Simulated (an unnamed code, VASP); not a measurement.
# Cross-check of SiO2 between VASP and the unnamed code

Aim: how closely do two programs agree when they are given the same cell, functional and k mesh?

Main program and level: unnamed code; plane waves, with VASP 6.6.1 beside it; dielectric response at LDA.

## (1) Set-up

It takes space group P3_221 (No. 154, trigonal). Conventional cell: a = 4.891 Å, b = 4.891 Å, c = 5.388 Å, α = 90.00°, β = 90.00°, γ = 120.00°. Nearest to Si lie 4 O at 1.60 to 1.61 Å. O has 2 Si at 1.60 to 1.61 Å nearest. Farther neighbours and most contacts between anions are not listed.

## (2) the unnamed code: dielectric response, LDA

The unnamed code runs on its default PAW (the set named soft_2) files.

The response to a field tests empty states and converges slowly with the mesh.

File input.yaml:

```yaml
crystal:
  lattice:
    - [4.89149859, 0.0, 0.0]
    - [-2.44574929, 4.23616204, 0.0]
    - [0.0, 0.0, 5.3885]
  atoms:
    - { symbol: Si, position: [0.4677, 0.0, 0.666666667] }
    - { symbol: Si, position: [0.0, 0.4677, 0.333333333] }
    - { symbol: Si, position: [0.5323, 0.5323, 0.0] }
    - { symbol: O, position: [0.4132, 0.2708, 0.7836] }
    - { symbol: O, position: [0.7292, 0.1424, 0.450266667] }
    - { symbol: O, position: [0.8576, 0.5868, 0.116933333] }
    - { symbol: O, position: [0.2708, 0.4132, 0.2164] }
    - { symbol: O, position: [0.1424, 0.7292, 0.549733333] }
    - { symbol: O, position: [0.5868, 0.8576, 0.883066667] }
hamiltonian:
  xc: lda
  pseudopotentials: { kind: paw }
kpoints:
  mp_grid: { grid: [5, 5, 4] }
scf:
  occupations: { method: fixed }
dielectric:
  method: response
```

Command:

```console
dft run input.yaml --threads 4 --pin off --max-ram 9216MiB --backend cpu --events-out ev --progress --plain --runs-dir out
```

Numbers of over 12 decimals in the logs are rounded to 6 here.

The program printed:

```text
Engine: dft, aarch64-unknown-linux-gnu
Pseudopotentials: kind: paw
Pseudopotential: Si, paw, valence charge 4, recommended cutoff 420 eV (normal), Si.paw
Pseudopotential: O, paw, valence charge 6, recommended cutoff 420 eV (normal), O.paw
Functional definition: SPW92
  exchange = slater_x
  correlation = pw_c
Crystal: 9 atoms, lattice volume = 111.656 Å³
Basis set: ecut = 420 eV, 2173 PW (Γ), exchange–correlation on 72×72×96 points (8 copies of the dense FFT grid, shifted against one another)
Bands: 33, of which v1, the nominal top of the filled ones, is band 24 counted from 1 (23 counted from 0)
Symmetry: 6 space group operations
k-points: 51 of 100 (irreducible under 1 space group operation, time reversal used)
Non-local potential: Si, projectors of the file, l = 0: 2, l = 1: 2, l = 2: 2
Non-local potential: O, projectors of the file, l = 0: 2, l = 1: 2, l = 2: 1
PAW form: soft (Blöchl's): semilocal exchange-correlation on the pseudo side does not see the compensation charge
PAW frozen core: Si, regenerated for the run's functional, and the local potential with it (the file was generated under x = pbe(κ = 0.804, μ = 0.219515), c = pbe(β = 0.066725))
PAW frozen core: O, regenerated for the run's functional, and the local potential with it (the file was generated under x = pbe(κ = 0.804, μ = 0.219515), c = pbe(β = 0.066725))
PAW one-centre angular grid: Si, 110 points (default); XC on 64 Gauss nodes
PAW one-centre angular grid: O, 110 points (default); XC on 64 Gauss nodes
Initial density: superposition of atomic densities (neutral atoms: chi_scale 0, normalization atom), corrected by the library's trained network
Initial wavefunctions: pseudopotential atomic-orbital guess
Functional: x = slater, c = lda
SCF iter   1: F=—  HF=-5168.213057 eV  |F-HF|=—  |Δ(HF+E_count)|=         —  Δρ=1.40e-2  dr2=1.96e-1  ethr=1.77e-3  ⟨swp⟩=5.0  Hψ=7686  notcnv=0  defer=319
preconditioner: auto → Resta (q_TF=auto, 2.370 Å⁻¹)  ε∞=3.1  [insulator: Δε(μ)=5.661 eV  Ē_g=16.654 eV  n_scr=22 (ndim 8)  ℏωp=24.3 eV  f_vac=0.106  ε∞_Penn≈3.1]
SCF iter   2: F=—  HF=-5168.157140 eV  |F-HF|=—  |Δ(HF+E_count)|=   5.59e-2  Δρ=3.69e-3  dr2=5.60e-3  ethr=4.08e-4  ⟨swp⟩=2.1  Hψ=3030  notcnv=0  defer=350
SCF iter   3: F=—  HF=-5168.155724 eV  |F-HF|=—  |Δ(HF+E_count)|=   1.42e-3  Δρ=1.73e-3  dr2=2.06e-3  ethr=1.17e-5  ⟨swp⟩=2.1  Hψ=2574  notcnv=0  defer=356
SCF iter   4: F=—  HF=-5168.155170 eV  |F-HF|=—  |Δ(HF+E_count)|=   5.54e-4  Δρ=1.54e-4  dr2=3.26e-5  ethr=4.29e-6  ⟨swp⟩=3.0  Hψ=2574  notcnv=0  defer=356
SCF iter   5: F=—  HF=-5168.155186 eV  |F-HF|=—  |Δ(HF+E_count)|=   1.56e-5  Δρ=2.50e-5  dr2=6.14e-7  ethr=6.80e-8  ⟨swp⟩=2.2  Hψ=2787  notcnv=0  defer=233
SCF iter   6: F=—  HF=-5168.155187 eV  |F-HF|=—  |Δ(HF+E_count)|=   8.62e-7  Δρ=4.90e-6  dr2=2.27e-8  ethr=1.28e-9  ⟨swp⟩=3.0  Hψ=2959  notcnv=0  defer=135
SCF iter   7: F=—  HF=-5168.155187 eV  |F-HF|=—  |Δ(HF+E_count)|=   2.71e-8  Δρ=8.78e-7  dr2=9.59e-10  ethr=4.73e-11  ⟨swp⟩=2.4  Hψ=2047  notcnv=0  defer=135
SCF iter   8: F=-5168.155187 eV  HF=-5168.155187 eV  |F-HF|=1.64e-11  |Δ(HF+E_count)|=  8.91e-10  Δρ=1.60e-7  dr2=2.73e-11  ethr=1.00e-12  ⟨swp⟩=12.2  Hψ=7239  notcnv=0
SCF 1 converged in 8 iterations: F = -5168.155187 eV  dr2 = 2.73e-11
  greatest PAW one-centre occupation: 0.858 electrons in one spin orbital (limit 2), on the O atom at site 8 (counted from 0), in its partial waves of l = 0
NSCF: frozen V_eff on 8 k-points
DFPT response loops at Γ: preconditioner auto → none (the input reference at scf.mixing.eps_inf says where Resta's filter doesn't serve); β = 0.50; Broyden in place of MSR1
SCF converged after 8 iterations
Free energy (F): -5168.155187 eV
Harris-Foulkes:  -5168.155187 eV  (|F-HF|=1.64e-11)
Internal energy: -5168.155187 eV  (E = F + TS)
E sigma→0 (E₀):  -5168.155187 eV
Fermi energy:    2.309138 eV
--- Per-component energies (eV) ---
  E_band       = -213.978661
  E_kinetic    = 1203.138158
  E_local      = -2931.036267  (includes V_loc(G=0)·N_el)
  E_nonlocal   = 377.079261
  E_hartree    = 1040.621716
  E_xc         = -602.935094
  E_vxc        = -705.635417  (∫ρ·V_xc dr)
  E_paw        = -2349.390543  (= ΣΔE_a)
  E_vpaw       = -238.783839  (= ΣTr[D̂ρ^β])
  E_aug_tail   = 0.015964  (compensation charges beyond the density's cutoff)
  E_ewald      = -1906.482902
  E_core_change = 0.834521  (= ΣΔE_core)
  E_smearing   = -0.000000  (= −TS)
  E_closure    = -0.000000  (closes the sum)
  Σ components = -5168.155187   (vs F -5168.155187, Δ=0.00e0)
--- Band table (eV; the first three rows and the last of 51) ---
  k-point 0: bands = [... 20 lower, 1.2883, 1.5811, 2.0049, 2.0049, 8.1282, 11.3850, 11.3850, 11.9037, ... 5 higher]
  k-point 1: bands = [... 20 lower, 1.2077, 1.7423, 2.1025, 2.2205, 8.7323, 11.2243, 11.3096, 11.3814, ... 5 higher]
  k-point 2: bands = [... 20 lower, 1.0723, 2.0851, 2.0851, 2.2373, 10.0840, 10.0840, 11.0757, 11.8335, ... 5 higher]
  k-point 50: bands = [... 20 lower, 1.3482, 1.5203, 1.9245, 2.2081, 10.0309, 11.3752, 11.7845, 12.0102, ... 5 higher]
--- Dielectric response (ions clamped): 2 representative field directions + reference, on 51 of 100 k-points (Σ response iterations 17) ---
  k mesh reduced under 1 symmetry operation, with k and −k counted as one. Each operation leaves every solved perturbation unchanged. A smaller set is not considered because the run solves the response to a homogeneous field
  ε∞ (high-frequency dielectric tensor):
        2.493690     0.000000    -0.000000
       -0.000000     2.493690     0.000000
       -0.000000     0.000000     2.526135
  Born effective charges Z* (e; rows j = field, columns β = displacement):
    site 0:
         3.00231    0.00000   -0.00000
         0.00000    3.65683   -0.29674
         0.00000    0.25738    3.45174
    site 1:
         3.49320    0.28342    0.25699
         0.28342    3.16594    0.14837
        -0.22290   -0.12869    3.45174
    site 2:
         3.49320   -0.28342   -0.25699
        -0.28342    3.16594    0.14837
         0.22290   -0.12869    3.45174
    site 3:
        -1.31552    0.51375    0.33006
         0.46005   -2.01404   -0.71317
         0.26759   -0.75325   -1.72587
    site 4:
        -1.41774   -0.51907    0.45260
        -0.57277   -1.91182    0.64242
         0.51854    0.60836   -1.72587
    site 5:
        -2.26108    0.08586   -0.78265
         0.03217   -1.06848    0.07075
        -0.78613    0.14489   -1.72587
    site 6:
        -2.26108   -0.08586    0.78265
        -0.03217   -1.06848    0.07075
         0.78613    0.14489   -1.72587
    site 7:
        -1.31552   -0.51375   -0.33006
        -0.46005   -2.01404   -0.71317
        -0.26759   -0.75325   -1.72587
    site 8:
        -1.41774    0.51907   -0.45260
         0.57277   -1.91182    0.64242
        -0.51854    0.60836   -1.72587
  Z* charge neutrality: 8.302e-6 e pre-enforcement
  k-mesh period / interband length: 21.6 Å / 0.97 Å = 22.27 at k = (0.0000, 0.0000, 0.0000), direct gap 6.123 eV — 14 or more, which is no proof of convergence
```

Run time: 32 s. Hardware: 4 threads of Arm Neoverse V1, shared host; peak memory 0.89 GiB; 2 min of CPU time.

Reading the cycles: dr2 is the Hartree energy of the density residual (eV), the measure of convergence; HF is the Harris–Foulkes estimate of the energy, which meets the free energy F at convergence.

[end of part 1 of 2]

[Lines on the potential files, build, host, timing and source positions are cut from VASP's logs without a mark.]

[Logs are printed without paths, hosts, clocks, repeated set-up lines and the standing remarks that a program may print on its own settings, such as how far it seeks lower states.]

[Hosts, paths, dates, database ids (printed as entryN), source tags and the programs' standing remarks are cut or masked in the printed files.]
